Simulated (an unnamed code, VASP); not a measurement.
# Cross-check of C (Graphite) between VASP and the unnamed code, part 2 of 2

One calculation is typed for both programs; each brings its own data sets. How far apart do they land? The two relaxations start from unlike cells of this crystal (the structure described is the unnamed code's start), so only their ends are compared.

VASP 6.6.1 and the unnamed code.

So far: The structure; the unnamed code: relaxation of cell and atoms, r2SCAN with rVV10.

### 3. VASP: relaxation of cell and atoms, r2SCAN with rVV10

Level of this step: r2SCAN with rVV10; plane waves and PAW (C) (VASP).

Its own start cell and the same functional, mesh and smearing now go to VASP, with its own data sets.

Lines of VASP's logs that name or quote its potential files are left out.

Contents of INCAR:

```
SYSTEM = C
PREC = Accurate
ENCUT = 660
EDIFF = 1E-07
NELM = 120
ISMEAR = 1
SIGMA = 0.2
LREAL = .FALSE.
ALGO = Normal
METAGGA = R2SCAN
LUSE_VDW = .TRUE.
IVDW_NL = 2
BPARAM = 11.95
CPARAM = 0.0093
LASPH = .TRUE.
NBANDS = 14
LORBIT = 11
LWAVE = .FALSE.
LCHARG = .FALSE.
ISIF = 3
IBRION = 2
NSW = 80
EDIFFG = -0.005
GGA_COMPAT = .FALSE.
NELMIN = 4
LMIXTAU = .TRUE.
KPAR = 2
```

Contents of POSCAR:

```
C
1.0
    2.4557961363     -0.0000000008      0.0000000000
   -1.2278975695      2.1267817701      0.0000000000
    0.0000000000      0.0000000000      6.6155742659
C
4
Direct
    0.0000000000      0.0000000000      0.7500000690
    0.0000000000      0.0000000000      0.2500000690
    0.3333331195      0.6666665101      0.7500000690
    0.6666664738      0.3333334899      0.2500000690
```

Contents of KPOINTS:

```
Automatic mesh
0
Gamma
24 24 8
0 0 0
```

The projector-augmented-wave data sets are C (PBE family, release 64).

Started as:

```bash
> mpirun -np 2 vasp_std
```

Numbers of over 12 decimals in the logs are rounded to 6 here.

Output:

```text
[banner, memory and clock lines left out]
running    2 mpi-ranks, on    1 nodes
 distrk:  each k-point on    1 cores,    2 groups
 distr:  one band on    1 cores,    1 groups

 POSCAR found type information on POSCAR C
 POSCAR found :  1 types and       4 ions
|                                                                             |
|               ----> ADVICE to this user running VASP <----                  |
|                                                                             |
|     You have switched on vdW-DFT.                                           |
|     This routine was written and supplied by Jiri Klimes. We recommend      |
|     that you carefully read and cite the following publications:            |
|       J. Klimes, D.R. Bowler, A. Michelides                                 |
|          J. Phys.: Cond Matt. 22 022201 (2010)                              |
|       J. Klimes, D.R. Bowler, A. Michelides                                 |
|          Phys. Rev. B. 83, 195131 (2011)                                    |
|     and references therein.                                                 |
|                                                                             |

|                                                                             |
|               ----> ADVICE to this user running VASP <----                  |
|                                                                             |
|     You enforced a specific xc type in the INCAR file but a different       |
|     [... a line on the potential file left out ...]
|     I HOPE YOU KNOW WHAT YOU ARE DOING!                                     |
|                                                                             |

 LDA part: xc-table for (None), standard interpolation
 POSCAR, INCAR and KPOINTS ok, starting setup
 FFT: planning ... GRIDC
 FFT: planning ... GRID_SOFT
 FFT: planning ... GRID
 WAVECAR not read
 entering main loop
       N       E                     dE             d eps       ncg     rms          rms(c)
Total rVV10 correction in eV:      0.2336120    16.1851679
Total rVV10 correction in eV:      0.2336120    16.1851679
DAV:   1     0.447379960174E+02    0.44738E+02   -0.95644E+03  8548   0.131E+03
DAV:   2    -0.415202741157E+02   -0.86258E+02   -0.78121E+02 11602   0.230E+02
DAV:   3    -0.451495625257E+02   -0.36293E+01   -0.35996E+01 11288   0.448E+01
DAV:   4    -0.451858095190E+02   -0.36247E-01   -0.36226E-01 10360   0.517E+00
DAV:   5    -0.451864709795E+02   -0.66146E-03   -0.66092E-03 11410   0.670E-01    0.826E+00
Total rVV10 correction in eV:      0.2601088    16.1851677
Total rVV10 correction in eV:      0.2601088    16.1851677
DAV:   6    -0.412287947212E+02    0.39577E+01   -0.17078E+00  9668   0.953E+00    0.603E+00
Total rVV10 correction in eV:      0.2898489    16.1851677
Total rVV10 correction in eV:      0.2898489    16.1851677
DAV:   7    -0.376460344095E+02    0.35828E+01   -0.35104E-01  9488   0.619E+00    0.129E+00
Total rVV10 correction in eV:      0.3055251    16.1851677
Total rVV10 correction in eV:      0.3055251    16.1851677
DAV:   8    -0.392065613507E+02   -0.15605E+01   -0.10044E+00  8906   0.787E+00    0.134E+00
Total rVV10 correction in eV:      0.3053819    16.1851677
Total rVV10 correction in eV:      0.3053819    16.1851677
DAV:   9    -0.399980885749E+02   -0.79153E+00   -0.87831E-02  9728   0.286E+00    0.797E-01
Total rVV10 correction in eV:      0.3045489    16.1851677
Total rVV10 correction in eV:      0.3045489    16.1851677
DAV:  10    -0.398160459280E+02    0.18204E+00   -0.14141E-02  8906   0.135E+00    0.618E-01
Total rVV10 correction in eV:      0.3045738    16.1851677
Total rVV10 correction in eV:      0.3045738    16.1851677
DAV:  11    -0.392883533229E+02    0.52769E+00   -0.13942E-01  8804   0.381E+00    0.200E-01
Total rVV10 correction in eV:      0.3050380    16.1851677
Total rVV10 correction in eV:      0.3050380    16.1851677
DAV:  12    -0.394242042338E+02   -0.13585E+00   -0.18001E-02  8780   0.155E+00    0.154E-01
Total rVV10 correction in eV:      0.3049172    16.1851677
Total rVV10 correction in eV:      0.3049172    16.1851677
DAV:  13    -0.394256913008E+02   -0.14871E-02   -0.18104E-04 11804   0.109E-01    0.150E-01
Total rVV10 correction in eV:      0.3081861    16.1851677
Total rVV10 correction in eV:      0.3081861    16.1851677
DAV:  14    -0.394408868052E+02   -0.15196E-01   -0.15688E-03  8822   0.466E-01    0.880E-02
Total rVV10 correction in eV:      0.3077734    16.1851677
Total rVV10 correction in eV:      0.3077734    16.1851677
DAV:  15    -0.394574272493E+02   -0.16540E-01   -0.66820E-03  8714   0.927E-01    0.427E-02
[...]
DAV:   2    -0.394575367838E+02    0.24320E-04   -0.35758E-05  9986   0.443E-02    0.135E-02
Total rVV10 correction in eV:      0.3071324    16.1851677
Total rVV10 correction in eV:      0.3071324    16.1851677
DAV:   3    -0.394575261957E+02    0.10588E-04   -0.29931E-05  9242   0.406E-02    0.288E-03
Total rVV10 correction in eV:      0.3071424    16.1851677
Total rVV10 correction in eV:      0.3071424    16.1851677
DAV:   4    -0.394575287515E+02   -0.25558E-05   -0.18730E-06  9704   0.138E-02    0.199E-03
Total rVV10 correction in eV:      0.3071356    16.1851677
Total rVV10 correction in eV:      0.3071356    16.1851677
DAV:   5    -0.394575271948E+02    0.15568E-05   -0.14193E-06  8924   0.141E-02    0.104E-03
Total rVV10 correction in eV:      0.3071367    16.1851677
Total rVV10 correction in eV:      0.3071367    16.1851677
DAV:   6    -0.394575293112E+02   -0.21164E-05   -0.75888E-07  8972   0.104E-02    0.285E-04
Total rVV10 correction in eV:      0.3071356    16.1851677
Total rVV10 correction in eV:      0.3071356    16.1851677
DAV:   7    -0.394575293459E+02   -0.34720E-07   -0.11141E-08  8062   0.118E-03
Total rVV10 correction in eV:      0.3071353    16.1851677
Total rVV10 correction in eV:      0.3071353    16.1851677
Total rVV10 correction in eV:      0.3071353    16.1851677
Total rVV10 correction in eV:      0.3071353    16.1851677
   2 F= -.39457529E+02 E0= -.39457445E+02  d E =-.115000E-04
[...]
3 F= -.39457530E+02 E0= -.39457446E+02  d E =-.118893E-04
[...]
4 F= -.39457536E+02 E0= -.39457452E+02  d E =-.646015E-05
[...]
5 F= -.39457553E+02 E0= -.39457470E+02  d E =-.234172E-04
 curvature:  -1.22 expect dE=-0.261E-04 dE for cont linesearch -0.109E-04
 ZBRENT: increasing intervall
 opt :   1.2266  next Energy=   -39.457577 (dE=-0.474E-04)
 bond charge predicted
       N       E                     dE             d eps       ncg     rms          rms(c)
Total rVV10 correction in eV:      0.3069362    16.1851677
Total rVV10 correction in eV:      0.3069362    16.1851677
DAV:   1    -0.394576926478E+02   -0.13954E-03   -0.48543E-03  8570   0.535E-01    0.483E-02
Total rVV10 correction in eV:      0.3066879    16.1851677
Total rVV10 correction in eV:      0.3066879    16.1851677
DAV:   2    -0.394576163769E+02    0.76271E-04   -0.14476E-04  9554   0.900E-02    0.280E-02
Total rVV10 correction in eV:      0.3063778    16.1851677
Total rVV10 correction in eV:      0.3063778    16.1851677
DAV:   3    -0.394575682539E+02    0.48123E-04   -0.12606E-04  9812   0.773E-02    0.565E-03
Total rVV10 correction in eV:      0.3063998    16.1851677
Total rVV10 correction in eV:      0.3063998    16.1851677
DAV:   4    -0.394575738358E+02   -0.55819E-05   -0.74946E-06  9002   0.247E-02    0.263E-03
Total rVV10 correction in eV:      0.3063826    16.1851677
Total rVV10 correction in eV:      0.3063826    16.1851677
DAV:   5    -0.394575707649E+02    0.30709E-05   -0.13466E-06  8816   0.135E-02    0.139E-03
Total rVV10 correction in eV:      0.3063853    16.1851677
Total rVV10 correction in eV:      0.3063853    16.1851677
DAV:   6    -0.394575737573E+02   -0.29924E-05   -0.24427E-06  8828   0.171E-02    0.919E-04
Total rVV10 correction in eV:      0.3063819    16.1851677
Total rVV10 correction in eV:      0.3063819    16.1851677
DAV:   7    -0.394575741916E+02   -0.43427E-06   -0.22188E-07  9812   0.517E-03    0.377E-04
Total rVV10 correction in eV:      0.3063810    16.1851677
Total rVV10 correction in eV:      0.3063810    16.1851677
DAV:   8    -0.394575743311E+02   -0.13959E-06   -0.17052E-08  7408   0.165E-03    0.116E-04
Total rVV10 correction in eV:      0.3063810    16.1851677
Total rVV10 correction in eV:      0.3063810    16.1851677
DAV:   9    -0.394575741894E+02    0.14178E-06   -0.10954E-08  6412   0.131E-03    0.938E-05
Total rVV10 correction in eV:      0.3063804    16.1851677
Total rVV10 correction in eV:      0.3063804    16.1851677
DAV:  10    -0.394575742802E+02   -0.90811E-07   -0.52887E-09  4966   0.831E-04
Total rVV10 correction in eV:      0.3063803    16.1851677
Total rVV10 correction in eV:      0.3063803    16.1851677
Total rVV10 correction in eV:      0.3063804    16.1851677
Total rVV10 correction in eV:      0.3063804    16.1851677
   6 F= -.39457574E+02 E0= -.39457491E+02  d E =-.445451E-04
 curvature:  -2.68 expect dE=-0.461E-05 dE for cont linesearch -0.423E-05
 trial: gam=-0.01573 g(F)=  0.703E-41 g(S)=  0.172E-05 ort = 0.169E-04 (trialstep = 0.343E+00)
 search vector abs. value=  0.124E-05
 reached required accuracy - stopping structural energy minimisation
```

Hardware: 2 MPI ranks of Intel Xeon Platinum 8559C (Emerald Rapids), shared host.

From OUTCAR (step 3):

```text
ion  position               nearest neighbor table
   1  0.000  0.000  0.750-   3 1.42   3 1.42   3 1.42
   2  0.000  0.000  0.250-   4 1.42   4 1.42   4 1.42
   3  0.333  0.667  0.750-   1 1.42   1 1.42   1 1.42
   4  0.667  0.333  0.250-   2 1.42   2 1.42   2 1.42

  LATTYP: Found a hexagonal cell.
 ALAT       =     2.4557961363
 C/A-ratio  =     2.6938613381

 Subroutine GETGRP returns: Found 24 space group operations
 (whereof 12 operations were pure point group operations)

The static configuration has the point symmetry D_3d.
 The point group associated with its full space group is D_6h.

 Found    305 irreducible k-points:

   k-points           NKPTS =    305   k-points in BZ     NKDIM =    305   number of bands    NBANDS=     14

   dimension x,y,z NGX =    24 NGY =   24 NGZ =   56
   dimension x,y,z NGXF=    48 NGYF=   48 NGZF=  112

   ENCUT  =  660.0 eV  48.51 Ry    6.96 a.u.   5.14  5.14 13.86*2*pi/ulx,y,z

   NELECT =      16.0000    total number of electrons

 k-points in reciprocal lattice and weights: Automatic mesh
   0.00000000  0.00000000  0.00000000       0.000
   0.04166667  0.00000000  0.00000000       0.001
   0.08333333  0.00000000  0.00000000       0.001
   0.12500000  0.00000000  0.00000000       0.001
   0.16666667  0.00000000  0.00000000       0.001
   0.20833333  0.00000000  0.00000000       0.001
   0.25000000  0.00000000  0.00000000       0.001
   0.29166667  0.00000000  0.00000000       0.001
   0.33333333 -0.00000000  0.00000000       0.001
[...]
0.33333333  0.29166667  0.50000000       0.003
   0.33333333  0.33333333  0.50000000       0.000

 average (electrostatic) potential at core
       1 -52.7253       2 -52.7253       3 -52.6799       4 -52.6799

 E-fermi :   4.8065

 k-point     1 :       0.0000    0.0000    0.0000
  band No.  band energies     occupation
    ...
      4      -2.0968      2.00000
      5       1.6316      2.00000
      6       1.6316      2.00000
      7       1.6548      2.00000
      8       1.6548      2.00000
      9       9.3153      0.00000
     10      13.5486      0.00000
     11      13.5486      0.00000
     12      13.6121      0.00000
     13      13.6121      0.00000
    ...

 k-point     2 :       0.0417    0.0000    0.0000
  band No.  band energies     occupation
    ...
      4      -2.0466      2.00000
      5       1.4454      2.00000
      6       1.4736      2.00000
      7       1.5335      2.00000
      8       1.5605      2.00000
      9       9.3668      0.00000
     10      13.5730      0.00000
     11      13.6450      0.00000
     12      13.7407      0.00000
     13      13.8041      0.00000
    ...

 k-point     3 :       0.0833    0.0000    0.0000
  band No.  band energies     occupation
    ...
      4      -1.8965      2.00000
      5       0.9173      2.00000
      6       0.9585      2.00000
      7       1.2612      2.00000
      8       1.2963      2.00000
      9       9.5217      0.00000
     10      13.6128      0.00000
     11      13.7137      0.00000
     12      14.2958      0.00000
     13      14.3589      0.00000
    ...

  Total        0.0013626      0.0013626     -0.0117914      0.0000000     -0.0000000      0.0000000
  in kB        0.0633305      0.0633305     -0.5480225      0.0000000     -0.0000000      0.0000000
  external PRESSURE =      -0.1404539 kB  Pullay stress =       0.0000000 kB

  energy-cutoff  :      660.00
  volume of cell :       34.47
      direct lattice vectors                 reciprocal lattice vectors
     2.455865946 -0.000000001 -0.000000000     0.407188349  0.235090215  0.000000000
    -1.227932474  2.126842227  0.000000000     0.000000000  0.470180622  0.000000000
     0.000000000 -0.000000000  6.599889910     0.000000000 -0.000000000  0.151517679

 POSITION                                       TOTAL-FORCE (eV/Angst)
 -----------------------------------------------------------------------------------
      0.00000     -0.00000      4.94992         0.000000     -0.000000      0.000000
      1.22793      2.12684      1.64997        -0.000000      0.000000      0.000000
     -0.00000      1.41789      4.94992         0.000000     -0.000000      0.000000
      1.22793      0.70895      1.64997        -0.000000      0.000000      0.000000
 -----------------------------------------------------------------------------------
    total drift:                                0.000188     -0.000000     -0.000521

  FREE ENERGIE OF THE ION-ELECTRON SYSTEM (eV)
  ---------------------------------------------------
  free  energy   TOTEN  =       -39.4575742802 eV

  energy  without entropy=      -39.4573255757  energy(sigma->0) =      -39.45749138

 reached required accuracy - stopping structural energy minimisation

 total charge
# of ion       s       p       d       tot
------------------------------------------
    1        0.878   1.785   0.000   2.663
    2        0.878   1.785   0.000   2.663
    3        0.876   1.791   0.000   2.667
    4        0.876   1.791   0.000   2.667
--------------------------------------------------
tot          3.508   7.152   0.000  10.660

[... 3 further parts left out ...]
```

CONTCAR:

```
C
   1.00000000000000
     2.4558659458688639   -0.0000000007838332   -0.0000000000000000
    -1.2279324742562363    2.1268422269459761    0.0000000000000000
     0.0000000000000000   -0.0000000000000000    6.5998899103657260
  C
     4
Direct
     0.0000000000000000    0.0000000000000000    0.7500000690000022
     1.0000000000000000    1.0000000000000000    0.2500000690000022
     0.3333331194999971    0.6666665101000007    0.7500000690000022
     0.6666664737999994    0.3333334898999993    0.2500000690000022
```

The run keeps the 24 symmetry operations of its start, so it cannot find a distortion of lower symmetry.

### 4. Comparison

Known differences besides the potentials themselves: VASP keeps PBE cores, the unnamed code makes them for the functional; the cutoff is 500 eV in the unnamed code and 660 eV in VASP; the unnamed code adds a Pulay correction to the stress that steers its cell, VASP none. Total energies have different zeros and are not compared.

Both answers:

| quantity | unnamed code | VASP | difference |
| --- | --- | --- | --- |
| volume (Å³) | 34.87 | 34.47 | +1.16 % |
| edge a after relaxation, in the typed setting (Å) | 2.455 | 2.456 | -0.02 % |
| edge c after relaxation, in the typed setting (Å) | 6.680 | 6.600 | +1.21 % |

### 5. What came out

```
difference in edge c after relaxation, in the typed setting (relaxation of cell and atoms, r2SCAN with rVV10) : 1.2 %
```

The difference in edge c after relaxation, in the typed setting is 1.2 % (relaxation of cell and atoms, r2SCAN with rVV10), at about the 1.2 % picked in this series as the mark of a large difference, as far as the stopping tolerances let one tell. How closely two codes agree says nothing of how well the functional describes the real material.

[Lines on the potential files, build, host, timing and source positions are cut from VASP's logs without a mark.]

[Logs are printed without paths, hosts, clocks, repeated set-up lines and the standing remarks that a program may print on its own settings, such as how far it seeks lower states.]

[Hosts, paths, dates, database ids (printed as entryN), source tags and the programs' standing remarks are cut or masked in the printed files.]

[VASP runs that did not converge can be left out without a line of their own.]
